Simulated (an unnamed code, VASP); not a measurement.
# Cross-check of Al2ZnS4 (Fd-3m) between VASP and the unnamed code, part 2 of 2

One calculation is typed for both programs; each brings its own data sets. How far apart do they land? The cell is taken from a series of runs on this material, whose earlier steps may have relaxed, scaled, displaced or heated it; both programs get it as it stands.

VASP 6.6.1 and the unnamed code.

So far: Set-up; VASP: relaxation of cell and atoms, PBEsol.

## (3) the unnamed code: relaxation of cell and atoms, PBEsol

Level of this step: the unnamed code beside VASP: Kohn-Sham DFT, plane waves, PBEsol (unnamed code).

The unnamed code runs on its default PAW (the set named soft_2) files.

The same cell, functional and mesh now go to the unnamed code.

File input.yaml:

```yaml
crystal:
  lattice:
    - [0.0, 5.0043139, 5.0043139]
    - [5.0043139, 0.0, 5.0043139]
    - [5.0043139, 5.0043139, 0.0]
  atoms:
    - { symbol: Al, position: [0.625, 0.625, 0.125] }
    - { symbol: Al, position: [0.625, 0.125, 0.625] }
    - { symbol: Al, position: [0.625, 0.625, 0.625] }
    - { symbol: Al, position: [0.125, 0.625, 0.625] }
    - { symbol: Zn, position: [0.25, 0.25, 0.25] }
    - { symbol: Zn, position: [0.0, 0.0, 0.0] }
    - { symbol: S, position: [0.84687412, 0.38437529, 0.38437529] }
    - { symbol: S, position: [0.86562471, 0.86562471, 0.86562471] }
    - { symbol: S, position: [0.38437529, 0.38437529, 0.38437529] }
    - { symbol: S, position: [0.40312588, 0.86562471, 0.86562471] }
    - { symbol: S, position: [0.86562471, 0.40312588, 0.86562471] }
    - { symbol: S, position: [0.86562471, 0.86562471, 0.40312588] }
    - { symbol: S, position: [0.38437529, 0.84687412, 0.38437529] }
    - { symbol: S, position: [0.38437529, 0.38437529, 0.84687412] }
basis:
  ecutwfc: 420
  xc_grid: 2
hamiltonian:
  xc: pbesol
kpoints:
  mp_grid: { grid: [5, 5, 5] }
scf:
  occupations: { method: fixed }
  max_iter: 100
relax:
  f_tol: 0.005
  max_steps: 60
  cell: {}
output:
  forces: true
  stress: true
checkpoint:
  write: "../cell.run"
  compress: false
  write_wavefunctions: false
  write_every: 100000
```

Started as:

```sh
$ dft run input.yaml --threads 4 --pin off --max-ram 6594MiB --backend cpu --events-out ev --progress --plain --runs-dir out
```

Numbers of over 12 decimals in the logs are rounded to 6 here.

The log of the run:

```text
Engine: dft, aarch64-unknown-linux-gnu
Pseudopotentials: kind: paw
Pseudopotential: Al, paw, valence charge 3, recommended cutoff 420 eV (normal), Al.paw
Pseudopotential: Zn, paw, valence charge 12, recommended cutoff 420 eV (normal), Zn.paw
Pseudopotential: S, paw, valence charge 6, recommended cutoff 420 eV (normal), S.paw
Functional definition: PBEsol
  exchange = pbesol_x
  correlation = pbesol_c
Crystal: 14 atoms, lattice volume = 250.648 Å³
Basis set: ecut = 420 eV, 4909 PW (Γ), exchange–correlation on 96×96×96 points (8 copies of the dense FFT grid, shifted against one another)
Bands: 56, of which v1, the nominal top of the filled ones, is band 42 counted from 1 (41 counted from 0)
Symmetry: 48 space group operations
Space group: Fd-3m (ITA 227), of the structure as read, at distance tolerance 6.3e-5 Å
k-points: 10 of 125
Non-local potential: Al, projectors of the file, l = 0: 2, l = 1: 2, l = 2: 1
Non-local potential: Zn, projectors of the file, l = 0: 2, l = 1: 2, l = 2: 3, l = 3: 1
Non-local potential: S, projectors of the file, l = 0: 2, l = 1: 2, l = 2: 2
PAW form: soft (Blöchl's): semilocal exchange-correlation on the pseudo side does not see the compensation charge
PAW frozen core: Al, regenerated for the run's functional, and the local potential with it (the file was generated under x = pbe(κ = 0.804, μ = 0.219515), c = pbe(β = 0.066725))
PAW frozen core: Zn, regenerated for the run's functional, and the local potential with it (the file was generated under x = pbe(κ = 0.804, μ = 0.219515), c = pbe(β = 0.066725))
PAW frozen core: S, regenerated for the run's functional, and the local potential with it (the file was generated under x = pbe(κ = 0.804, μ = 0.219515), c = pbe(β = 0.066725))
PAW one-centre angular grid: Al, 110 points (default); XC on 64 Gauss nodes
PAW one-centre angular grid: Zn, 590 points (default); XC on 64 Gauss nodes
PAW one-centre angular grid: S, 110 points (default); XC on 64 Gauss nodes
Initial density: superposition of atomic densities (neutral atoms: chi_scale 0, normalization atom), corrected by the library's trained network
Initial wavefunctions: pseudopotential atomic-orbital guess
Functional: x = pbesol(κ = 0.804, μ = 0.123457), c = pbesol(β = 0.046)
SCF iter   1: F=—  HF=-15754.140909 eV  |F-HF|=—  |Δ(HF+E_count)|=         —  Δρ=4.88e-3  dr2=7.45e-2  ethr=1.77e-3  ⟨swp⟩=5.2  Hψ=2138  notcnv=0  defer=102
preconditioner: auto → Resta (q_TF=auto, 2.274 Å⁻¹)  ε∞=5.1  [insulator: Δε(μ)=2.321 eV  Ē_g=10.584 eV  n_scr=58 (ndim 8)  ℏωp=21.5 eV  f_vac=0.000  ε∞_Penn≈5.1]
SCF iter   2: F=—  HF=-15754.121367 eV  |F-HF|=—  |Δ(HF+E_count)|=   1.95e-2  Δρ=1.98e-3  dr2=1.47e-2  ethr=8.87e-5  ⟨swp⟩=3.1  Hψ=1066  notcnv=0  defer=117
SCF iter   3: F=—  HF=-15754.119522 eV  |F-HF|=—  |Δ(HF+E_count)|=   1.84e-3  Δρ=1.30e-3  dr2=2.69e-3  ethr=1.75e-5  ⟨swp⟩=3.0  Hψ=890  notcnv=0  defer=56
automatic band count: iteration 3 solves 50 bands in place of 56: the levels show a gap, and the empty bands left out lie too high to hold charge; the band table lists the bands solved (type scf.n_extra_bands for more)
SCF iter   4: F=—  HF=-15754.118391 eV  |F-HF|=—  |Δ(HF+E_count)|=   1.13e-3  Δρ=3.53e-4  dr2=3.17e-4  ethr=3.21e-6  ⟨swp⟩=2.0  Hψ=850  notcnv=0  defer=56
SCF iter   5: F=—  HF=-15754.118463 eV  |F-HF|=—  |Δ(HF+E_count)|=   7.16e-5  Δρ=7.02e-5  dr2=1.39e-5  ethr=3.78e-7  ⟨swp⟩=2.9  Hψ=956  notcnv=0  defer=33
SCF iter   6: F=—  HF=-15754.118510 eV  |F-HF|=—  |Δ(HF+E_count)|=   4.73e-5  Δρ=1.94e-5  dr2=1.65e-6  ethr=1.65e-8  ⟨swp⟩=2.0  Hψ=872  notcnv=0  defer=27
SCF iter   7: F=-15754.118511 eV  HF=-15754.118511 eV  |F-HF|=1.09e-7  |Δ(HF+E_count)|=   7.61e-7  Δρ=4.94e-6  dr2=7.25e-8  ethr=1.19e-10  ⟨swp⟩=3.0  Hψ=2115  notcnv=0
SCF 1 converged in 7 iterations: F = -15754.118511 eV  dr2 = 7.25e-8
  greatest PAW one-centre occupation: 0.983 electrons in one spin orbital (limit 2), on the Zn atom at site 5 (counted from 0), in its partial waves of l = 2
relax step   1: F+E_penalty+E_count = -15754.11851070 eV  Δ(F+E_penalty+E_count) = +0.000e0 eV  max|allowed force component| = 3.390e-2 eV/Å  Δτ_max = 0.0000 Å  P = -0.880 GPa  Ω = 250.648 Å³  (7 SCF iters, dr2 threshold 1.00e-7 eV, accepted)
[...]
relax step   2: F+E_penalty+E_count = -15754.12632957 eV  Δ(F+E_penalty+E_count) = -7.819e-3 eV  max|allowed force component| = 1.284e-2 eV/Å  Δτ_max = 0.0034 Å  P = -0.290 GPa  Ω = 248.912 Å³  energy of the carried Pulay correction = +3.597e-4 eV  (5 SCF iters, dr2 threshold 1.40e-6 eV, accepted)
[...]
relax step   3: F+E_penalty+E_count = -15754.12743742 eV  Δ(F+E_penalty+E_count) = -1.108e-3 eV  max|allowed force component| = 9.780e-4 eV/Å  Δτ_max = 0.0020 Å  P = +0.003 GPa  Ω = 248.058 Å³  energy of the carried Pulay correction = +5.374e-4 eV  (5 SCF iters, dr2 threshold 2.10e-7 eV, accepted)
[...]
relax step   4: F+E_penalty+E_count = -15754.12690815 eV  Δ(F+E_penalty+E_count) = +5.293e-4 eV  max|allowed force component| = 9.852e-4 eV/Å  Δτ_max = 0.0000 Å  P = +0.001 GPa  Ω = 248.058 Å³  stress off target by 9.87e-4 GPa  SCF on the basis re-selected at this cell (its energy is not comparable with the rows above)  (6 SCF iters)
basis re-selected at this cell: Δ(F+E_penalty+E_count) = +5.293e-4 eV, ΔP = -0.002 GPa vs the last step (what re-selecting the basis moved, of the pressure what is left beyond the Pulay correction that the steps carried, after the strain that the cell walked since its last selection, with what the two solves' SCF thresholds leave and, on support functions, any second-order correction that the steps lacked; it is no m [...]
SCF converged after 6 iterations
Free energy (F): -15754.126908 eV
Harris-Foulkes:  -15754.126908 eV  (|F-HF|=2.36e-11)
Internal energy: -15754.126908 eV  (E = F + TS)
E sigma→0 (E₀):  -15754.126908 eV
Fermi energy:    6.219792 eV
--- Per-component energies (eV) ---
  E_band       = 76.341922
  E_kinetic    = 1227.108984
  E_local      = -5060.731936  (includes V_loc(G=0)·N_el)
  E_nonlocal   = 1495.705919
  E_hartree    = 2095.860919
  E_xc         = -1206.206714
  E_vxc        = -931.949220  (∫ρ·V_xc dr)
  E_paw        = -10073.403472  (= ΣΔE_a)
  E_vpaw       = -845.512861  (= ΣTr[D̂ρ^β])
  E_aug_tail   = -0.000719  (compensation charges beyond the density's cutoff)
  E_ewald      = -4234.626750
  E_core_change = 2.166860  (= ΣΔE_core)
  E_smearing   = -0.000000  (= −TS)
  E_closure    = -0.000000  (closes the sum)
  Σ components = -15754.126908   (vs F -15754.126908, Δ=0.00e0)
--- Forces (eV/Å), atoms counted from 1 ---
  atom   1  Al    -0.00000000    -0.00000000     0.00000000
  atom   2  Al    -0.00000000    -0.00000000    -0.00000000
  atom   3  Al    -0.00000000     0.00000000    -0.00000000
  atom   4  Al    -0.00000000     0.00000000     0.00000000
  atom   5  Zn     0.00000000    -0.00000000     0.00000000
  atom   6  Zn     0.00000000     0.00000000    -0.00000000
  atom   7  S      0.00098520    -0.00098520    -0.00098520
  atom   8  S     -0.00098520    -0.00098520    -0.00098520
  atom   9  S      0.00098520     0.00098520     0.00098520
  atom  10  S     -0.00098520     0.00098520     0.00098520
  atom  11  S      0.00098520    -0.00098520     0.00098520
  atom  12  S      0.00098520     0.00098520    -0.00098520
  atom  13  S     -0.00098520     0.00098520    -0.00098520
  atom  14  S     -0.00098520    -0.00098520     0.00098520
  max |Σ_I F_I| component: 4.21e-17 eV/Å
--- Stress (GPa, compression-positive) ---
        0.000987      -0.000000      -0.000000
       -0.000000       0.000987      -0.000000
       -0.000000      -0.000000       0.000987
  P = ⅓ Tr σ = 0.0010 GPa (0.010 kbar)
--- Relaxed structure (3 steps of the walk, 3 accepted, 1 SCFs on fresh bases) ---
  F+E_penalty+E_count = -15754.12690815 eV   max|allowed force component| = 9.852e-4 eV/Å   (the final SCF, on the basis selected at the relaxed cell)
  cell:  # Å, volume = 248.0584 Å³
    - [0, 4.987022, 4.987022]
    - [4.987022, 0, 4.987022]
    - [4.987022, 4.987022, 0]
  atoms:
    - { symbol: Al, position: [0.625, 0.625, 0.125] }
    - { symbol: Al, position: [0.625, 0.125, 0.625] }
    - { symbol: Al, position: [0.625, 0.625, 0.625] }
    - { symbol: Al, position: [0.125, 0.625, 0.625] }
    - { symbol: Zn, position: [0.25, 0.25, 0.25] }
    - { symbol: Zn, position: [0, 0, 0] }
    - { symbol: S, position: [0.847799, 0.384067, 0.384067] }
    - { symbol: S, position: [0.865933, 0.865933, 0.865933] }
    - { symbol: S, position: [0.384067, 0.384067, 0.384067] }
    - { symbol: S, position: [0.402201, 0.865933, 0.865933] }
    - { symbol: S, position: [0.865933, 0.402201, 0.865933] }
    - { symbol: S, position: [0.865933, 0.865933, 0.402201] }
    - { symbol: S, position: [0.384067, 0.847799, 0.384067] }
    - { symbol: S, position: [0.384067, 0.384067, 0.847799] }
```

Wall time 8.9 s (4 threads of Arm Neoverse V1, shared host); peak memory 0.74 GiB.

## (4) Side by side

Known differences besides the potentials themselves: fixed occupations in the unnamed code, narrow Gaussian smearing in VASP; the cutoff is 420 eV in the unnamed code and 500 eV in VASP; the unnamed code makes its cores anew for this functional, VASP keeps those of its PBE data sets; the unnamed code adds a Pulay correction to the stress that steers its cell, VASP none. Total energies have different zeros and are not compared.

Compared:

```csv
quantity,unnamed code,VASP,difference
volume (Å³),248.06,248.20,-0.06 %
"edge a after relaxation, in the typed setting (Å)",7.053,7.054,-0.02 %
```

## (5) Results

```json
{"difference in volume (relaxation of cell and atoms, PBEsol)": "-0.057 %"}
```

What this shows: The difference in volume is -0.057 % (relaxation of cell and atoms, PBEsol), within the 1.2 % picked in this series as the mark of a large difference, as far as the stopping tolerances let one tell. Such differences can come from data sets, numerical settings and the points named under the comparisons, not from the functional's error against experiment.

[Lines on the potential files, build, host, timing and source positions are cut from VASP's logs without a mark.]

[Logs are printed without paths, hosts, clocks, repeated set-up lines and the standing remarks that a program may print on its own settings, such as how far it seeks lower states.]

[Hosts, paths, dates, database ids (printed as entryN), source tags and the programs' standing remarks are cut or masked in the printed files.]

[VASP runs that did not converge can be left out without a line of their own.]
